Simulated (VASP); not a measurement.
A run of VASP 6.6.1 is set up as follows.

File INCAR:

```
PREC     = Accurate       # precision mode
ENCUT    = 520            # plane-wave cutoff, eV
EDIFF    = 1E-7           # SCF threshold, eV
ISMEAR   = -1             # smearing method
SIGMA    = 0.1            # smearing width, eV
LREAL    = False          # projectors in reciprocal space
LASPH    = True           # aspherical terms in the spheres
NELM     = 100            # most SCF steps
ALGO     = Normal         # electronic algorithm
ISIF     = 2              # what is computed and relaxed
LWAVE    = False          # write WAVECAR
LCHARG   = True           # write CHGCAR
GGA      = PS             # functional
LELF     = True           # ELF
LVHAR    = True         
NBANDS   = 24             # bands
```

KPOINTS

```
Automatic mesh
0
Gamma
  8 8 6
```

POSCAR

```
SrCuGe
1.0
    4.0979201313      0.0000000000      0.0000000000
   -2.0489605589      3.5489028506      0.0000000000
    0.0000000000      0.0000000000      4.6071090734
Sr Cu Ge
1 1 1
Direct
    0.6666666667      0.3333333333      0.0000000000
    0.0000000000      0.0000000000      0.5000000000
    0.3333333333      0.6666666667      0.5000000000
```

Potentials or basis: VASP PAW PBE potentials, release 64 (Sr_sv, Cu, Ge_d).

Run with:

```bash
$ cat potpaw_PBE.64/Sr_sv/POTCAR potpaw_PBE.64/Cu/POTCAR potpaw_PBE.64/Ge_d/POTCAR > POTCAR
$ mpirun -np 1 vasp_std > vasp.out
```

Task: Estimate the pressure.

Result: 1.4 GPa.

Stress tensor (GPa, compression positive):
```
1.90 0.00 0.00
0.00 1.90 0.00
0.00 0.00 0.43
```

Caveat: the PAW data sets were made with another functional, which shifts forces and pressure a little.

Cost: the PBEsol single point behind this (3 atoms in its input) took 1.8 min (wall time) on one MPI rank of AMD EPYC 7R13 (Zen 3). The host was shared with other jobs, which can slow a run.
